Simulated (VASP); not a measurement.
# A point defect in KCaF3 (Pnma)

How easily does a point defect form in KCaF3 (Pnma)? The host is relaxed first, then a supercell is run with and without the defect. The start is a computed cell from the Materials Project.

Main program and level: VASP 6.6.1; r2SCAN; plane waves and PAW (K_pv, Ca_pv, F), in the first sound run; inputs show where later runs differ.

### 1. The host crystal

The structure is orthorhombic, space group Pnma (No. 62). The conventional cell has a = 6.221 Å, b = 8.716 Å, c = 6.128 Å, α = 90.00°, β = 90.00°, γ = 90.00°. Nearest to K lie 8 F at 2.65 to 3.06 Å. Nearest to Ca lie 6 F at 2.24 to 2.25 Å. Nearest to F lie 2 Ca at 2.25 Å and 3 K at 2.66 to 3.06 Å. F has 2 Ca at 2.24 Å and 2 K at 2.65 to 2.74 Å nearest. Farther neighbours and most contacts between anions are not listed.

### 2. Relaxing the host crystal

First cell and atoms are relaxed at a raised cutoff, so that later runs start from this functional's own cell.

Input file INCAR:

```
SYSTEM = KCaF3
PREC = Accurate
ENCUT = 520
EDIFF = 1E-06
NELM = 120
ISMEAR = 0
SIGMA = 0.05
LREAL = Auto
ALGO = Normal
METAGGA = R2SCAN
LASPH = .TRUE.
NBANDS = 92
LORBIT = 11
LWAVE = .FALSE.
LCHARG = .FALSE.
KPAR = 2
NCORE = 2
IBRION = 2
NSW = 40
ISIF = 3
EDIFFG = -0.02
POTIM = 0.4
```

Input file POSCAR:

```
KCaF3
1.0
    6.2206259000      0.0000000000      0.0000000000
    0.0000000000      8.7157999000      0.0000000000
    0.0000000000      0.0000000000      6.1277735000
K Ca F
4 4 12
Direct
    0.0396891500      0.2500000000      0.4911876800
    0.4603108500      0.7500000000      0.9911876800
    0.5396891500      0.2500000000      0.0088123200
    0.9603108500      0.7500000000      0.5088123200
    0.0000000000      0.0000000000      0.0000000000
    0.5000000000      0.0000000000      0.5000000000
    0.5000000000      0.5000000000      0.5000000000
    0.0000000000      0.5000000000      0.0000000000
    0.2919453200      0.4570014300      0.2067496100
    0.2080546800      0.5429985700      0.7067496100
    0.7919453200      0.0429985700      0.2932503900
    0.7080546800      0.9570014300      0.7932503900
    0.7080546800      0.5429985700      0.7932503900
    0.7919453200      0.4570014300      0.2932503900
    0.2080546800      0.9570014300      0.7067496100
    0.2919453200      0.0429985700      0.2067496100
    0.9714620000      0.2500000000      0.9183412500
    0.5285380000      0.7500000000      0.4183412500
    0.4714620000      0.2500000000      0.5816587500
    0.0285380000      0.7500000000      0.0816587500
```

Input file KPOINTS:

```
Automatic mesh
0
Gamma
3 3 3
0 0 0
```

PAW data sets: K_pv, Ca_pv and F (PBE family, release 64).

The run is started by

```bash
mpirun -np 4 vasp_std
```

Log:

```text
[banner, memory and clock lines left out]
running    4 mpi-ranks, on    1 nodes
 distrk:  each k-point on    2 cores,    2 groups
 distr:  one band on    2 cores,    1 groups

 POSCAR found type information on POSCAR K CaF
 POSCAR found :  3 types and      20 ions
|                                                                             |
|               ----> ADVICE to this user running VASP <----                  |
|                                                                             |
|     You enforced a specific xc type in the INCAR file but a different       |
|     [... a line on the potential file left out ...]
|     I HOPE YOU KNOW WHAT YOU ARE DOING!                                     |
|                                                                             |

 LDA part: xc-table for (None), standard interpolation
 POSCAR, INCAR and KPOINTS ok, starting setup
 FFT: planning ... GRIDC
 FFT: planning ... GRID_SOFT
 FFT: planning ... GRID
 WAVECAR not read
 entering main loop
       N       E                     dE             d eps       ncg     rms          rms(c)
DAV:   1     0.245378334742E+04    0.24538E+04   -0.54360E+04  1784   0.216E+03
DAV:   2     0.657155347741E+03   -0.17966E+04   -0.16457E+04  1632   0.627E+02
DAV:   3    -0.798400513351E+02   -0.73700E+03   -0.70488E+03  1832   0.306E+02
DAV:   4    -0.202299324072E+03   -0.12246E+03   -0.12160E+03  2204   0.132E+02
DAV:   5    -0.206092447668E+03   -0.37931E+01   -0.37842E+01  2224   0.302E+01    0.174E+01
DAV:   6    -0.163084073449E+03    0.43008E+02   -0.20431E+01  2336   0.277E+01    0.702E+00
DAV:   7    -0.163249456624E+03   -0.16538E+00   -0.86048E+00  2216   0.108E+01    0.542E+00
DAV:   8    -0.163859107280E+03   -0.60965E+00   -0.53852E+00  2368   0.159E+01    0.459E+00
DAV:   9    -0.163345872895E+03    0.51323E+00   -0.23069E+00  2272   0.707E+00    0.555E-01
DAV:  10    -0.163356059728E+03   -0.10187E-01   -0.16321E-01  1936   0.212E+00    0.322E-01
DAV:  11    -0.163357326072E+03   -0.12663E-02   -0.18541E-02  2432   0.764E-01    0.171E-01
DAV:  12    -0.163356986894E+03    0.33918E-03   -0.40476E-03  2432   0.338E-01    0.725E-02
DAV:  13    -0.163356905011E+03    0.81883E-04   -0.42615E-04  2240   0.968E-02    0.392E-02
DAV:  14    -0.163356932235E+03   -0.27223E-04   -0.19698E-04  2352   0.694E-02    0.109E-02
DAV:  15    -0.163356939364E+03   -0.71298E-05   -0.18682E-05  2304   0.192E-02    0.855E-03
DAV:  16    -0.163356941617E+03   -0.22528E-05   -0.10634E-06  1232   0.761E-03    0.558E-03
DAV:  17    -0.163356944641E+03   -0.30238E-05   -0.60493E-06  1816   0.124E-02    0.309E-03
DAV:  18    -0.163356944787E+03   -0.14626E-06   -0.72587E-07  1072   0.430E-03
   1 F= -.16335694E+03 E0= -.16335694E+03  d E =-.163357E+03
 curvature:   0.00 expect dE= 0.000E+00 dE for cont linesearch  0.000E+00
 trial: gam= 0.00000 g(F)=  0.149E-02 g(S)=  0.323E-02 ort = 0.000E+00 (trialstep = 0.100E+01)
 search vector abs. value=  0.472E-02
 bond charge predicted
       N       E                     dE             d eps       ncg     rms          rms(c)
DAV:   1    -0.163379937410E+03   -0.22993E-01   -0.81711E-01  1928   0.429E+00    0.105E+00
DAV:   2    -0.163362289189E+03    0.17648E-01   -0.68835E-02  2080   0.125E+00    0.282E-01
DAV:   3    -0.163360899793E+03    0.13894E-02   -0.61062E-03  2072   0.441E-01    0.105E-01
DAV:   4    -0.163360473019E+03    0.42677E-03   -0.72932E-04  2136   0.280E-01    0.422E-02
DAV:   5    -0.163360382014E+03    0.91005E-04   -0.23428E-04  2232   0.710E-02    0.145E-02
DAV:   6    -0.163360337162E+03    0.44852E-04   -0.12471E-05  2088   0.184E-02    0.978E-03
DAV:   7    -0.163360316682E+03    0.20480E-04   -0.31822E-06  1472   0.767E-03    0.311E-03
DAV:   8    -0.163360312471E+03    0.42111E-05   -0.28492E-07  1008   0.334E-03    0.587E-04
DAV:   9    -0.163360312777E+03   -0.30541E-06   -0.15141E-07   928   0.202E-03
   2 F= -.16336031E+03 E0= -.16336031E+03  d E =-.336799E-02
[...]
3 F= -.16336133E+03 E0= -.16336133E+03  d E =-.438220E-02
[...]
4 F= -.16336402E+03 E0= -.16336402E+03  d E =-.268847E-02
[...]
5 F= -.16336894E+03 E0= -.16336894E+03  d E =-.760920E-02
 curvature:  -4.17 expect dE=-0.244E-02 dE for cont linesearch -0.235E-03
 ZBRENT: extrapolating
 opt :   6.2933  next Energy=  -163.369214 (dE=-0.789E-02)
 bond charge predicted
       N       E                     dE             d eps       ncg     rms          rms(c)
DAV:   1    -0.163365922189E+03    0.30147E-02   -0.13896E+00  1568   0.459E+00    0.194E-01
DAV:   2    -0.163369493464E+03   -0.35713E-02   -0.42513E-02  1896   0.972E-01    0.976E-02
DAV:   3    -0.163369518864E+03   -0.25400E-04   -0.53274E-04  2232   0.124E-01    0.663E-02
DAV:   4    -0.163369559150E+03   -0.40286E-04   -0.18557E-04  1960   0.811E-02    0.951E-03
DAV:   5    -0.163369592272E+03   -0.33122E-04   -0.76853E-05  1896   0.349E-02    0.101E-02
DAV:   6    -0.163369597185E+03   -0.49137E-05   -0.50483E-06  1784   0.114E-02    0.515E-03
DAV:   7    -0.163369598278E+03   -0.10926E-05   -0.63259E-07   952   0.494E-03    0.346E-03
DAV:   8    -0.163369599675E+03   -0.13970E-05   -0.49051E-07  1048   0.526E-03    0.586E-04
DAV:   9    -0.163369599851E+03   -0.17603E-06   -0.31523E-07   856   0.344E-03
   6 F= -.16336960E+03 E0= -.16336960E+03  d E =-.827287E-02
 curvature:  -4.94 expect dE=-0.317E-02 dE for cont linesearch -0.120E-04
 trial: gam= 0.14775 g(F)=  0.114E-03 g(S)=  0.529E-03 ort = 0.881E-04 (trialstep = 0.226E+01)
 search vector abs. value=  0.739E-03
 reached required accuracy - stopping structural energy minimisation
```

Elapsed: 8.7 min, on 4 MPI ranks of Intel Xeon 6975P-C (Granite Rapids), shared host; peak memory 1.5 GiB.

Lines that name or quote the potential files are left out of all logs, and their timing lines are given in words.

OUTCAR, selected parts (step 2):

```text
ion  position               nearest neighbor table
   1  0.040  0.250  0.491-  17 2.65  14 2.66  11 2.66  19 2.74   9 2.96  16 2.96  15 3.06  10 3.06
                            17 3.54  19 3.58   6 3.60   7 3.60   5 3.72   8 3.72   5 3.81   8 3.81
   2  0.460  0.750  0.991-  18 2.65  13 2.66  12 2.66  20 2.74  10 2.96  15 2.96   9 3.06  16 3.06
                            18 3.54  20 3.58   8 3.60   5 3.60   6 3.72   7 3.72   7 3.81   6 3.81
   3  0.540  0.250  0.009-  19 2.65  16 2.66   9 2.66  17 2.74  14 2.96  11 2.96  12 3.06  13 3.06
                            19 3.54  17 3.58   8 3.60   5 3.60   6 3.72   7 3.72   7 3.81   6 3.81
   4  0.960  0.750  0.509-  20 2.65  15 2.66  10 2.66  18 2.74  13 2.96  12 2.96  14 3.06  11 3.06
                            20 3.54  18 3.58   6 3.60   7 3.60   5 3.72   8 3.72   5 3.81   8 3.81
   5  0.000  0.000  0.000-  17 2.24  20 2.24  12 2.25  16 2.25  15 2.25  11 2.25   2 3.60   3 3.60
                             1 3.72   4 3.72   4 3.81   1 3.81   3 4.00   2 4.00
   6  0.500  0.000  0.500-  18 2.24  19 2.24  11 2.25  15 2.25  16 2.25  12 2.25   1 3.60   4 3.60
                             3 3.72   2 3.72   3 3.81   2 3.81   1 4.00   4 4.00
   7  0.500  0.500  0.500-  18 2.24  19 2.24  14 2.25  10 2.25   9 2.25  13 2.25   1 3.60   4 3.60
                             3 3.72   2 3.72   3 3.81   2 3.81   1 4.00   4 4.00
   8  0.000  0.500  0.000-  17 2.24  20 2.24  13 2.25   9 2.25  10 2.25  14 2.25   2 3.60   3 3.60
                             1 3.72   4 3.72   4 3.81   1 3.81   3 4.00   2 4.00
   9  0.292  0.457  0.207-   8 2.25   7 2.25   3 2.66   1 2.96   2 3.06
  10  0.208  0.543  0.707-   7 2.25   8 2.25   4 2.66   2 2.96   1 3.06
  11  0.792  0.043  0.293-   6 2.25   5 2.25   1 2.66   3 2.96   4 3.06
  12  0.708  0.957  0.793-   5 2.25   6 2.25   2 2.66   4 2.96   3 3.06
  13  0.708  0.543  0.793-   8 2.25   7 2.25   2 2.66   4 2.96   3 3.06
  14  0.792  0.457  0.293-   7 2.25   8 2.25   1 2.66   3 2.96   4 3.06
  15  0.208  0.957  0.707-   6 2.25   5 2.25   4 2.66   2 2.96   1 3.06
  16  0.292  0.043  0.207-   5 2.25   6 2.25   3 2.66   1 2.96   2 3.06
  17  0.971  0.250  0.918-   5 2.24   8 2.24   1 2.65   3 2.74   1 3.54   3 3.58
  18  0.529  0.750  0.418-   6 2.24   7 2.24   2 2.65   4 2.74   2 3.54   4 3.58
  19  0.471  0.250  0.582-   6 2.24   7 2.24   3 2.65   1 2.74   3 3.54   1 3.58
  20  0.029  0.750  0.082-   5 2.24   8 2.24   4 2.65   2 2.74   4 3.54   2 3.58

  LATTYP: Found a simple orthorhombic cell.
 ALAT       =     6.1277735000
 B/A-ratio  =     1.0151527141
 C/A-ratio  =     1.4223436783

 Subroutine GETGRP returns: Found  8 space group operations
 (whereof  2 operations were pure point group operations)

The static configuration has the point symmetry S_2 .
 The point group associated with its full space group is D_2h.

 Found      8 irreducible k-points:

   k-points           NKPTS =      8   k-points in BZ     NKDIM =      8   number of bands    NBANDS=     92

   dimension x,y,z NGX =    48 NGY =   70 NGZ =   48
   dimension x,y,z NGXF=    96 NGYF=  140 NGZF=   96

   ENCUT  =  520.0 eV  38.22 Ry    6.18 a.u.  11.57 16.21 11.39*2*pi/ulx,y,z

   NELECT =     144.0000    total number of electrons

 k-points in reciprocal lattice and weights: Automatic mesh
   0.00000000  0.00000000  0.00000000       0.037
   0.33333333  0.00000000  0.00000000       0.074
   0.00000000  0.33333333  0.00000000       0.074
   0.33333333  0.33333333  0.00000000       0.148
   0.00000000  0.00000000  0.33333333       0.074
   0.33333333  0.00000000  0.33333333       0.148
   0.00000000  0.33333333  0.33333333       0.148
   0.33333333  0.33333333  0.33333333       0.296

 average (electrostatic) potential at core
       1 -16.4026       2 -16.4026       3 -16.4026       4 -16.4026       5 -52.1601
       6 -52.1601       7 -52.1601       8 -52.1601       9 -83.2139      10 -83.2139
      11 -83.2139      12 -83.2139      13 -83.2139      14 -83.2139      15 -83.2139
      16 -83.2139      17 -83.2472      18 -83.2472      19 -83.2472      20 -83.2472

 E-fermi :  -3.6787

 k-point     1 :       0.0000    0.0000    0.0000
  band No.  band energies     occupation
    ...
     68      -4.0098      2.00000
     69      -4.0065      2.00000
     70      -4.0008      2.00000
     71      -3.9819      2.00000
     72      -3.9735      2.00000
     73       3.5936      0.00000
     74       5.8788      0.00000
     75       5.8810      0.00000
     76       6.0215      0.00000
     77       6.0569      0.00000
    ...

 k-point     2 :       0.3333    0.0000    0.0000
  band No.  band energies     occupation
    ...
     68      -4.0832      2.00000
     69      -4.0569      2.00000
     70      -4.0172      2.00000
     71      -3.9976      2.00000
     72      -3.9953      2.00000
     73       4.2937      0.00000
     74       5.7525      0.00000
     75       6.0915      0.00000
     76       6.0992      0.00000
     77       6.1204      0.00000
    ...

 k-point     3 :       0.0000    0.3333    0.0000
  band No.  band energies     occupation
    ...
     68      -4.0279      2.00000
     69      -4.0276      2.00000
     70      -4.0185      2.00000
     71      -3.9757      2.00000
     72      -3.9724      2.00000
     73       3.9657      0.00000
     74       4.8958      0.00000
     75       6.0224      0.00000
     76       6.0441      0.00000
     77       6.1233      0.00000
    ...

  Total       -0.1510451      0.3211096     -0.3847858      0.0000000      0.0000000     -0.0000000
  in kB       -0.7222449      1.5354345     -1.8399118      0.0000000      0.0000000     -0.0000000
  external PRESSURE =      -0.3422407 kB  Pullay stress =       0.0000000 kB

  energy-cutoff  :      520.00
  volume of cell :      335.07
      direct lattice vectors                 reciprocal lattice vectors
     6.253616504  0.000000000  0.000000000     0.159907471  0.000000000 -0.000000000
     0.000000000  8.712364710  0.000000000     0.000000000  0.114779401  0.000000000
     0.000000000  0.000000000  6.149861310    -0.000000000  0.000000000  0.162605293

 POSITION                                       TOTAL-FORCE (eV/Angst)
 -----------------------------------------------------------------------------------
      0.26535      2.17809      3.01337        -0.012835      0.000000     -0.000491
      2.86146      6.53427      6.08830         0.012835      0.000000     -0.000491
      3.39216      2.17809      0.06156        -0.012835      0.000000      0.000491
      5.98827      6.53427      3.13649         0.012835      0.000000      0.000491
      6.25362      8.71236      0.00000        -0.000000      0.000000      0.000000
      3.12681      8.71236      3.07493        -0.000000      0.000000      0.000000
      3.12681      4.35618      3.07493        -0.000000      0.000000      0.000000
      6.25362      4.35618      0.00000        -0.000000      0.000000      0.000000
      1.81337      3.99604      1.28265        -0.007765      0.003208      0.009200
      1.31343      4.71632      4.35758         0.007765     -0.003208      0.009200
      4.94018      0.36014      1.79228        -0.007765     -0.003208     -0.009200
      4.44024      8.35222      4.86721         0.007765      0.003208     -0.009200
      4.44024      4.71632      4.86721         0.007765     -0.003208     -0.009200
      4.94018      3.99604      1.79228        -0.007765      0.003208     -0.009200
      1.31343      8.35222      4.35758         0.007765      0.003208      0.009200
      1.81337      0.36014      1.28265        -0.007765     -0.003208      0.009200
      6.08756      2.17809      5.66669         0.016262      0.000000     -0.000856
      3.29287      6.53427      2.59176        -0.016262      0.000000     -0.000856
      2.96075      2.17809      3.55811         0.016262      0.000000      0.000856
      0.16606      6.53427      0.48317        -0.016262      0.000000      0.000856
 -----------------------------------------------------------------------------------
    total drift:                                0.000000      0.000000     -0.000000

  FREE ENERGIE OF THE ION-ELECTRON SYSTEM (eV)
  ---------------------------------------------------
  free  energy   TOTEN  =      -163.3695998510 eV

  energy  without entropy=     -163.3695998510  energy(sigma->0) =     -163.36959985

 reached required accuracy - stopping structural energy minimisation

 total charge
# of ion       s       p       d       tot
------------------------------------------
    1        0.051   6.063   0.059   6.173
    2        0.051   6.063   0.059   6.173
    3        0.051   6.063   0.059   6.173
    4        0.051   6.063   0.059   6.173
    5        0.245   6.227   0.627   7.099
    6        0.245   6.227   0.627   7.099
    7        0.245   6.227   0.627   7.099
    8        0.245   6.227   0.627   7.099
    9        1.736   4.399   0.000   6.135
   10        1.736   4.399   0.000   6.135
   11        1.736   4.399   0.000   6.135
   12        1.736   4.399   0.000   6.135
   13        1.736   4.399   0.000   6.135
   14        1.736   4.399   0.000   6.135
   15        1.736   4.399   0.000   6.135
   16        1.736   4.399   0.000   6.135
   17        1.736   4.403   0.000   6.139
   18        1.736   4.403   0.000   6.139
   19        1.736   4.403   0.000   6.139
   20        1.736   4.403   0.000   6.139
--------------------------------------------------
tot         22.016 101.964   2.744 126.723

[... 3 further parts left out ...]
```

CONTCAR:

```
KCaF3
   1.00000000000000
     6.2536165044362741    0.0000000000000000    0.0000000000000000
     0.0000000000000000    8.7123647101467458    0.0000000000000000
     0.0000000000000000    0.0000000000000000    6.1498613096250825
  K               Ca              F
     4     4    12
Direct
     0.0424311756047780    0.2500000000000000    0.4899901974916634
     0.4575688243952220    0.7500000000000000    0.9899901974916633
     0.5424311756047779    0.2500000000000000    0.0100098025083366
     0.9575688243952221    0.7500000000000000    0.5100098025083367
     1.0000000000000000    1.0000000000000000    0.0000000000000000
     0.5000000000000000    1.0000000000000000    0.5000000000000000
     0.5000000000000000    0.5000000000000000    0.5000000000000000
     1.0000000000000000    0.5000000000000000    0.0000000000000000
     0.2899721726274174    0.4586632661320499    0.2085662471154500
     0.2100278273725826    0.5413367338679501    0.7085662471154499
     0.7899721726274104    0.0413367338679501    0.2914337528845500
     0.7100278273725896    0.9586632661320499    0.7914337528845501
     0.7100278273725896    0.5413367338679501    0.7914337528845501
     0.7899721726274104    0.4586632661320499    0.2914337528845500
     0.2100278273725826    0.9586632661320499    0.7085662471154499
     0.2899721726274174    0.0413367338679501    0.2085662471154500
     0.9734461671819816    0.2500000000000000    0.9214332510297464
     0.5265538328180184    0.7500000000000000    0.4214332510297463
     0.4734461671819817    0.2500000000000000    0.5785667489702536
     0.0265538328180183    0.7500000000000000    0.0785667489702537
```

The gap is read on the k-mesh alone, so it is an upper bound where the band edges lie off the mesh. The PAW data sets were made with PBE, which is usual practice but a small mismatch for other functionals. The run keeps the 8 symmetry operations of its start, so it cannot find a distortion of lower symmetry.

The steps of the relaxation:

```csv
step,energy less that of the first step (eV),largest force (eV/Å),pressure (GPa),volume (Å³)
1,0.0000,0.0513,0.35,332.23
2,-0.0034,0.0512,0.12,333.62
3,-0.0044,0.0496,-0.18,335.33
4,-0.0071,0.0409,-0.16,335.28
5,-0.0120,0.0186,-0.07,335.12
6,-0.0127,0.0163,-0.03,335.07
```

```csv
"conventional cell, symmetrised",before,after,change
a (Å),6.221,6.254,+0.5 %
b (Å),8.716,8.712,-0.0 %
c (Å),6.128,6.150,+0.4 %
volume (Å³/atom),16.61,16.75,+0.9 %
```

The atoms that moved most (Å, as changes of fractional coordinates times the final cell):

```csv
atom,dx,dy,dz,length
F20,-0.012,0.000,-0.019,0.023
F19,0.012,0.000,-0.019,0.023
F17,0.012,0.000,0.019,0.023
F18,-0.012,0.000,0.019,0.023
F9,-0.012,0.014,0.011,0.022
F14,-0.012,0.014,-0.011,0.022
F16,-0.012,-0.014,0.011,0.022
F11,-0.012,-0.014,-0.011,0.022
```

The relaxed structure:

```xyz
20
Lattice="6.2536 0.0000 0.0000 0.0000 8.7124 0.0000 0.0000 0.0000 6.1499" Properties=species:S:1:pos:R:3 pbc="T T T"
K     0.2653    2.1781    3.0134
K     2.8615    6.5343    6.0883
K     3.3922    2.1781    0.0616
K     5.9883    6.5343    3.1365
Ca    0.0000    0.0000    0.0000
Ca    3.1268    0.0000    3.0749
Ca    3.1268    4.3562    3.0749
Ca    0.0000    4.3562    0.0000
F     1.8134    3.9960    1.2827
F     1.3134    4.7163    4.3576
F     4.9402    0.3601    1.7923
F     4.4402    8.3522    4.8672
F     4.4402    4.7163    4.8672
F     4.9402    3.9960    1.7923
F     1.3134    8.3522    4.3576
F     1.8134    0.3601    1.2827
F     6.0876    2.1781    5.6667
F     3.2929    6.5343    2.5918
F     2.9608    2.1781    3.5581
F     0.1661    6.5343    0.4832
```

A gap read on the k-mesh alone can miss the band edges.

Numbers from this step:

```yaml
electronic_cycles: 63
electrons: 144
free_energy_toten: -163.3696 eV
fermi_energy: -3.679 eV
labelled_metallic_from_the_levels_on_this_mesh: no
gap_on_the_k_mesh: 7.560 eV
least_direct_gap_on_the_k_mesh: 7.567 eV
```

The run ended after 6 ionic steps, 0.013 eV below its first step, once forces and stress met EDIFFG = -0.02.

(Continued in part 2 of 4.)

[Lines on the potential files, build, host, timing and source positions are cut from VASP's logs without a mark.]

[Logs are printed without paths, hosts, clocks, repeated set-up lines and the standing remarks that a program may print on its own settings, such as how far it seeks lower states.]

[Hosts, paths, dates, database ids (printed as entryN), source tags and the programs' standing remarks are cut or masked in the printed files.]

[In band tables of VASP the shares of atoms and orbitals are scaled to a sum of 1 inside the atoms' spheres.]

[Runs that stopped without an error message from VASP are left out.]
